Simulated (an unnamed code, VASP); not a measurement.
## CdSe (Cadmoselite) in two plane-wave programs

One calculation is typed for both programs; each brings its own data sets and cutoff. How far apart do they land?

Main program and level: unnamed code; plane waves, with VASP 6.6.1 beside it; single point at LDA.

### Step 1. The structure

Symmetry: P6_3mc, No. 186, hexagonal system. The conventional cell has a = 4.299 Å, b = 4.299 Å, c = 7.010 Å, α = 90.00°, β = 90.00°, γ = 120.00°. Nearest to Cd lie 4 Se at 2.63 to 2.64 Å. Nearest to Se lie 4 Cd at 2.63 to 2.64 Å. Farther neighbours and most contacts between anions are not listed.

### Step 2. The unnamed code: single point, LDA

The unnamed code runs on its default PAW (the set named soft_2) files.

A single point gives forces, pressure and levels at one fixed geometry, so differences don't come from the geometry; what else differs is listed under the comparison.

input.yaml

```yaml
crystal:
  lattice:
    - [4.299, 0.0, 0.0]
    - [-2.1495, 3.7230432109, 0.0]
    - [0.0, 0.0, 7.01]
  atoms:
    - { symbol: Cd, position: [0.3333333333, 0.6666666667, 0.0] }
    - { symbol: Cd, position: [0.6666666666, 0.3333333333, 0.5] }
    - { symbol: Se, position: [0.3333333333, 0.6666666667, 0.37679] }
    - { symbol: Se, position: [0.6666666666, 0.3333333333, 0.87679] }
hamiltonian:
  xc: lda
  pseudopotentials: { kind: paw }
kpoints:
  mp_grid: { grid: [7, 7, 4] }
scf:
  occupations: { method: fermi_dirac, width: 0.05 }
  n_extra_bands: 5
output:
  forces: true
  stress: true
  eigenvalues: true
  write_density: true
  write_potential: true
  elf: true
  volumetric_format: npy
```

Command:

```console
dft run input.yaml --threads 2 --pin off --max-ram 4608MiB --backend cpu --events-out ev --progress --plain --runs-dir out
```

Numbers of over 12 decimals in the logs are rounded to 6 here.

Output:

```text
scf.n_extra_bands = 5 over 36 filled bands (N_el = 72.0): the run solves 41 bands
Engine: dft, aarch64-unknown-linux-gnu
Pseudopotentials: kind: paw
Pseudopotential: Cd, paw, valence charge 20, recommended cutoff 420 eV (normal), Cd.paw
Pseudopotential: Se, paw, valence charge 16, recommended cutoff 420 eV (normal), Se.paw
Functional definition: SPW92
  exchange = slater_x
  correlation = pw_c
Crystal: 4 atoms, lattice volume = 112.198 Å³
Basis set: ecut = 420 eV, 2189 PW (Γ)
Bands: 41, of which v1, the nominal top of the filled ones, is band 36 counted from 1 (35 counted from 0)
Symmetry: 12 space group operations
Space group: P63mc (ITA 186), of the structure as read, at distance tolerance 4.8e-5 Å
k-points: 24 of 196 (time reversal used)
Non-local potential: Cd, projectors of the file, l = 0: 3, l = 1: 2, l = 2: 2, l = 3: 1
Non-local potential: Se, projectors of the file, l = 0: 2, l = 1: 2, l = 2: 3, l = 3: 1
PAW form: soft (Blöchl's): semilocal exchange-correlation on the pseudo side does not see the compensation charge
PAW frozen core: Cd, regenerated for the run's functional, and the local potential with it (the file was generated under x = pbe(κ = 0.804, μ = 0.219515), c = pbe(β = 0.066725))
PAW frozen core: Se, regenerated for the run's functional, and the local potential with it (the file was generated under x = pbe(κ = 0.804, μ = 0.219515), c = pbe(β = 0.066725))
PAW one-centre angular grid: Cd, 590 points (default); XC on 64 Gauss nodes
PAW one-centre angular grid: Se, 590 points (default); XC on 64 Gauss nodes
Initial density: superposition of atomic densities (neutral atoms: chi_scale 0, normalization atom), corrected by the library's trained network
Initial wavefunctions: pseudopotential atomic-orbital guess
Functional: x = slater, c = lda
SCF iter   1: F=—  HF=-27004.458464 eV  |F-HF|=—  |Δ(HF+E_count)|=         —  Δρ=7.11e-3  dr2=4.36e-2  ethr=1.77e-3  ⟨swp⟩=6.0  Hψ=3440  notcnv=0
preconditioner: auto → Resta (q_TF=auto, 2.534 Å⁻¹)  ε∞=4.7  [insulator: Δε(μ)=0.342 eV  Ē_g=10.889 eV  σ=0.050 eV  W_gap=0.93  n_scr=34 (ndim 8)  ℏωp=21.0 eV  f_vac=0.200  D(μ)=0.02/eV (n_scr^D=0)  ε∞_Penn≈4.7]
SCF iter   2: F=—  HF=-27004.446778 eV  |F-HF|=—  |Δ(HF+E_count)|=   1.17e-2  Δρ=2.94e-3  dr2=8.01e-3  ethr=6.05e-5  ⟨swp⟩=2.0  Hψ=1658  notcnv=0  defer=20
SCF iter   3: F=—  HF=-27004.445081 eV  |F-HF|=—  |Δ(HF+E_count)|=   1.70e-3  Δρ=1.03e-3  dr2=1.10e-3  ethr=1.11e-5  ⟨swp⟩=2.0  Hψ=1051  notcnv=0  defer=20
SCF iter   4: F=—  HF=-27004.445000 eV  |F-HF|=—  |Δ(HF+E_count)|=   8.08e-5  Δρ=1.87e-4  dr2=4.43e-5  ethr=1.53e-6  ⟨swp⟩=2.0  Hψ=1104  notcnv=0  defer=20
SCF iter   5: F=—  HF=-27004.445044 eV  |F-HF|=—  |Δ(HF+E_count)|=   4.39e-5  Δρ=3.60e-5  dr2=2.64e-6  ethr=6.15e-8  ⟨swp⟩=2.2  Hψ=1118  notcnv=0  defer=20
SCF iter   6: F=—  HF=-27004.445045 eV  |F-HF|=—  |Δ(HF+E_count)|=   1.70e-6  Δρ=1.63e-5  dr2=4.18e-7  ethr=3.67e-9  ⟨swp⟩=2.0  Hψ=1635  notcnv=0  defer=20
SCF iter   7: F=-27004.445045 eV  HF=-27004.445045 eV  |F-HF|=1.34e-8  |Δ(HF+E_count)|=   1.42e-7  Δρ=5.85e-6  dr2=3.61e-8  ethr=1.39e-10  ⟨swp⟩=11.5  Hψ=7144  notcnv=0
SCF 1 converged in 7 iterations: F = -27004.445045 eV  dr2 = 3.61e-8
  Residual-converged pass: ⟨swp⟩=1.0  Hψ=1080  notcnv=0  max |occ|·‖R‖ = 7.0e-9 eV (tolerance 1.0e-8 eV)  dr2=3.61e-8  dr2_onsite=1.61e-8  max |Δocc| = 8.4e-13
  greatest PAW one-centre occupation: 1.000 electrons in one spin orbital (limit 2), on the Cd atom at site 1 (counted from 0), in its partial waves of l = 0
SCF converged after 7 iterations
Free energy (F): -27004.445045 eV
Harris-Foulkes:  -27004.445045 eV  (|F-HF|=1.34e-8)
Internal energy: -27004.444863 eV  (E = F + TS)
E sigma→0 (E₀):  -27004.444954 eV
Entropy (-TS):   -0.000183 eV (-0.046 meV/atom)
Fermi energy:    7.425701 eV
--- Per-component energies (eV) ---
  E_band       = -1803.878310
  E_kinetic    = 1248.693844
  E_local      = -12789.108356  (includes V_loc(G=0)·N_el)
  E_nonlocal   = -1096.570887
  E_hartree    = 6064.230578
  E_xc         = -557.783827
  E_vxc        = -639.230133  (∫ρ·V_xc dr)
  E_paw        = -11549.003679  (= ΣΔE_a)
  E_vpaw       = -656.126523  (= ΣTr[D̂ρ^β])
  E_aug_tail   = -0.001198  (compensation charges beyond the density's cutoff)
  E_ewald      = -8330.869200
  E_core_change = 5.967862  (= ΣΔE_core)
  E_smearing   = -0.000183  (= −TS)
  E_closure    = 0.000000  (closes the sum)
  Σ components = -27004.445045   (vs F -27004.445045, Δ=0.00e0)
--- Forces (eV/Å), atoms counted from 1 ---
  atom   1  Cd    -0.00000000    -0.00000000     0.02731996
  atom   2  Cd    -0.00000000     0.00000000     0.02731996
  atom   3  Se     0.00000000    -0.00000000    -0.02730476
  atom   4  Se    -0.00000000     0.00000000    -0.02730476
  max |Σ_I F_I| component: 3.04e-5 eV/Å
--- Stress (GPa, compression-positive) ---
       -1.769729       0.000000       0.000000
       -0.000000      -1.769729      -0.000000
        0.000000       0.000000      -1.873516
  P = ⅓ Tr σ = -1.8043 GPa (-18.043 kbar)
--- Band table (eV; the first three rows and the last of 24) ---
  k-point 0: bands = [... 32 lower, 6.4215, 7.1515, 7.1977, 7.1977, 7.5945, 9.1768, 12.9301, 12.9301, ... 1 higher]
  k-point 1: bands = [... 32 lower, 6.5266, 6.5266, 7.0743, 7.0743, 8.7241, 9.2722, 12.7667, 13.0227, ... 1 higher]
  k-point 2: bands = [... 32 lower, 6.7913, 6.7913, 6.7913, 6.7913, 9.3594, 9.3594, 12.8645, 12.8645, ... 1 higher]
  k-point 23: bands = [... 32 lower, 4.8390, 4.8390, 6.0301, 6.0301, 10.7601, 10.7601, 12.7574, 12.7574, ... 1 higher]
```

It took 11 s on 2 threads of Arm Neoverse N1, shared host; peak memory 0.37 GiB.

In the SCF lines HF is the Harris–Foulkes energy and dr2 the Hartree energy of the density residual, in eV; the loop may stop once dr2 is under the threshold and the program's other checks hold. Hψ counts applications of the Hamiltonian.

The run ends at a pressure of -1.80 GPa, with forces up to 0.027 eV/Å.

### Step 3. VASP: single point, LDA

The same cell, functional (in two slightly different forms), mesh and smearing now go to VASP, with its own data sets and cutoff.

Lines of VASP's logs that name or quote its potential files are left out.

run.py

```python
import numpy as np
from ase.calculators.vasp import Vasp
from ase.io import read
from ase.dft.bandgap import bandgap

atoms = read('CdSe.cif')

calc = Vasp(
    xc='lda',
    pp='LDA',
    prec='Accurate',
    encut=400,
    ediff=1e-06,
    nelm=100,
    ismear=-1,
    sigma=0.05,
    lreal=False,
    algo='Normal',
    nbands=24,
    lorbit=11,
    lwave=False,
    lcharg=False,
    kpar=4,
    isif=2,
    pp_version='64',
    setups={'Cd': '', 'Se': ''},
    kpts=(7, 7, 4),
    gamma=True,
    txt='vasp.out',
)
atoms.calc = calc

print("energy (eV):", round(atoms.get_potential_energy(), 6))
print("Fermi level (eV):", round(calc.get_fermi_level(), 4))
print("forces (eV/A):")
print(np.round(atoms.get_forces(), 4))
print("stress (GPa, Voigt, tension positive):", np.round(atoms.get_stress() * 160.21766, 3))
gap, p1, p2 = bandgap(calc, direct=False)
print("gap on the mesh (eV):", round(gap, 4))
```

CdSe.cif

```cif
data_CdSe
_cell_length_a 4.29900000
_cell_length_b 4.29900000
_cell_length_c 7.01000000
_cell_angle_alpha 90.00000000
_cell_angle_beta 90.00000000
_cell_angle_gamma 120.00000000
_space_group_name_H-M_alt 'P6_3mc'
_space_group_name_Hall 'P 6c -2c'
_space_group_IT_number 186
loop_
_space_group_symop_operation_xyz
'x,y,z'
'x-y,x,z+1/2'
'-y,x-y,z'
'-x,-y,z+1/2'
'-x+y,-x,z'
'y,-x+y,z+1/2'
'y,x,z+1/2'
'x,x-y,z'
'x-y,-y,z+1/2'
'-y,-x,z'
'-x,-x+y,z+1/2'
'-x+y,y,z'
loop_
_atom_site_label
_atom_site_type_symbol
_atom_site_symmetry_multiplicity
_atom_site_Wyckoff_symbol
_atom_site_fract_x
_atom_site_fract_y
_atom_site_fract_z
_atom_site_occupancy
Cd1 Cd 2 b 0.3333333333 0.6666666667 0.0000000000 1
Se1 Se 2 b 0.3333333333 0.6666666667 0.3767900000 1
```

The projector-augmented-wave data sets are Cd and Se (LDA family, release 64).

Command:

```console
export ASE_VASP_COMMAND="mpirun -np 4 vasp_std"
python run.py
```

Output:

```text
energy (eV): -13.500249
Fermi level (eV): 1.0807
forces (eV/A):
[[-0.     -0.      0.0298]
 [ 0.      0.      0.0298]
 [ 0.      0.     -0.0298]
 [-0.      0.     -0.0298]]
stress (GPa, Voigt, tension positive): [ 1.722  1.722  1.836 -0.    -0.     0.   ]
gap on the mesh (eV): 0.4272
```

The INCAR that ASE wrote:

```
ENCUT = 400.000000
SIGMA = 0.050000
EDIFF = 1.00e-06
ALGO = Normal
PREC = Accurate
ISIF = 2
ISMEAR = -1
KPAR = 4
LORBIT = 11
NBANDS = 24
NELM = 100
LCHARG = .FALSE.
LWAVE = .FALSE.
LREAL = .FALSE.
```

ASE turned this into the KPOINTS:

```
KPOINTS created by Atomic Simulation Environment
0
Gamma
7 7 4
0 0 0
```

OUTCAR, selected parts (step 3):

```text
ion  position               nearest neighbor table
   1  0.333  0.667  0.000-   4 2.63   4 2.63   4 2.63   3 2.64
   2  0.667  0.333  0.500-   3 2.63   3 2.63   3 2.63   4 2.64
   3  0.333  0.667  0.377-   2 2.63   2 2.63   2 2.63   1 2.64
   4  0.667  0.333  0.877-   1 2.63   1 2.63   1 2.63   2 2.64

  LATTYP: Found a hexagonal cell.
 ALAT       =     4.2990000000
 C/A-ratio  =     1.6306117702

 Subroutine GETGRP returns: Found 12 space group operations
 (whereof  6 operations were pure point group operations)

The static configuration has the point symmetry C_3v.
 The point group associated with its full space group is C_6v.

 Found     24 irreducible k-points:

   k-points           NKPTS =     24   k-points in BZ     NKDIM =     24   number of bands    NBANDS=     24

   dimension x,y,z NGX =    28 NGY =   28 NGZ =   48
   dimension x,y,z NGXF=    56 NGYF=   56 NGZF=   96

   ENCUT  =  400.0 eV  29.40 Ry    5.42 a.u.   7.01  7.01 11.43*2*pi/ulx,y,z

   NELECT =      36.0000    total number of electrons

 k-points in reciprocal lattice and weights: KPOINTS created by Atomic Simulation Env
   0.00000000  0.00000000  0.00000000       0.005
   0.14285714  0.00000000  0.00000000       0.031
   0.28571429 -0.00000000  0.00000000       0.031
   0.42857143 -0.00000000  0.00000000       0.031
   0.14285714  0.14285714  0.00000000       0.031
   0.28571429  0.14285714  0.00000000       0.061
   0.42857143  0.14285714  0.00000000       0.031
   0.28571429  0.28571429  0.00000000       0.031
   0.00000000  0.00000000  0.25000000       0.010
[...]
0.42857143  0.14285714  0.50000000       0.031
   0.28571429  0.28571429  0.50000000       0.031

 average (electrostatic) potential at core
       1 -40.7128       2 -40.7128       3 -62.6980       4 -62.6980

 E-fermi :   1.0807

 k-point     1 :       0.0000    0.0000    0.0000
  band No.  band energies     occupation
    ...
     14       0.0579      2.00000
     15       0.0579      2.00000
     16       0.7922      1.99377
     17       0.8377      1.98460
     18       0.8377      1.98460
     19       1.2649      0.04902
     20       2.8313      0.00000
     21       6.5506      0.00000
     22       6.5506      0.00000
     23       6.8425      0.00000
    ...

 k-point     2 :       0.1429    0.0000    0.0000
  band No.  band energies     occupation
    ...
     14      -0.8092      2.00000
     15      -0.4221      2.00000
     16      -0.1953      2.00000
     17       0.6385      1.99971
     18       0.6866      1.99924
     19       2.4626      0.00000
     20       3.6491      0.00000
     21       5.9970      0.00000
     22       6.8478      0.00000
     23       6.9927      0.00000
    ...

 k-point     3 :       0.2857   -0.0000    0.0000
  band No.  band energies     occupation
    ...
     14      -2.0153      2.00000
     15      -1.6406      2.00000
     16      -0.6803      2.00000
     17       0.1694      2.00000
     18       0.3492      2.00000
     19       3.4637      0.00000
     20       4.1486      0.00000
     21       5.8182      0.00000
     22       6.5094      0.00000
     23       7.2040      0.00000
    ...

  Total       -1.2058503     -1.2058503     -1.2855245     -0.0000000      0.0000000      0.0000000
  in kB      -17.2194962    -17.2194962    -18.3572402     -0.0000000      0.0000000      0.0000000
  external PRESSURE =     -17.5987442 kB  Pullay stress =       0.0000000 kB

  energy-cutoff  :      400.00
  volume of cell :      112.20
      direct lattice vectors                 reciprocal lattice vectors
     4.299000000  0.000000000  0.000000000     0.232612235  0.134298737  0.000000000
    -2.149500000  3.723043211  0.000000000     0.000000000  0.268597473  0.000000000
     0.000000000  0.000000000  7.010000000     0.000000000  0.000000000  0.142653352

 POSITION                                       TOTAL-FORCE (eV/Angst)
 -----------------------------------------------------------------------------------
     -0.00000      2.48203      0.00000        -0.000000     -0.000000      0.029759
      2.14950      1.24101      3.50500         0.000000      0.000000      0.029759
     -0.00000      2.48203      2.64130         0.000000      0.000000     -0.029759
      2.14950      1.24101      6.14630        -0.000000      0.000000     -0.029759
 -----------------------------------------------------------------------------------
    total drift:                                0.000000      0.000000     -0.000334

  FREE ENERGIE OF THE ION-ELECTRON SYSTEM (eV)
  ---------------------------------------------------
  free  energy   TOTEN  =       -13.5003203240 eV

  energy  without entropy=      -13.5001774374  energy(sigma->0) =      -13.50024888

 total charge
# of ion       s       p       d       tot
------------------------------------------
    1        0.458   0.320   9.540  10.319
    2        0.458   0.320   9.540  10.319
    3        1.450   2.378   0.023   3.850
    4        1.450   2.378   0.023   3.850
--------------------------------------------------
tot          3.816   5.397  19.126  28.338

[... 3 further parts left out ...]
```

### Step 4. Differences

Known differences besides the PAW data sets themselves: the two LDA forms differ slightly; the data sets hold 72 valence electrons in the unnamed code (default PAW (the set named soft_2) files) and 36 in VASP; the cutoff is 420 eV in the unnamed code and 400 eV in VASP; the unnamed code makes its cores anew for this functional, VASP keeps those of its LDA data sets. Total energies have different zeros and are not compared.

Compared:

| quantity | unnamed code | VASP | difference |
| --- | --- | --- | --- |
| pressure (GPa) | -1.80 | -1.76 | -0.04 |
| gap on the k mesh (eV) | 0.397 | 0.427 | -0.030 |

At this near-relaxed geometry the largest component of a force difference is 2 meV/Å. The unnamed code's pressure holds a Pulay correction of 0.02 GPa; VASP's holds none.

### Step 5. Results

| Property | Result |
| --- | --- |
| difference in gap on the k mesh (single point, LDA) | -0.030 eV |

In words: The difference in gap on the k mesh is -0.030 eV (single point, LDA), within the 0.08 eV picked in this series as the mark of a large difference. Differences of this kind measure data sets and numerical settings, not the functional's error against experiment.

[Lines on the potential files, build, host, timing and source positions are cut from VASP's logs without a mark.]

[Logs are printed without paths, hosts, clocks, repeated set-up lines and the standing remarks that a program may print on its own settings, such as how far it seeks lower states.]

[Hosts, paths, dates, database ids (printed as entryN), source tags and the programs' standing remarks are cut or masked in the printed files.]
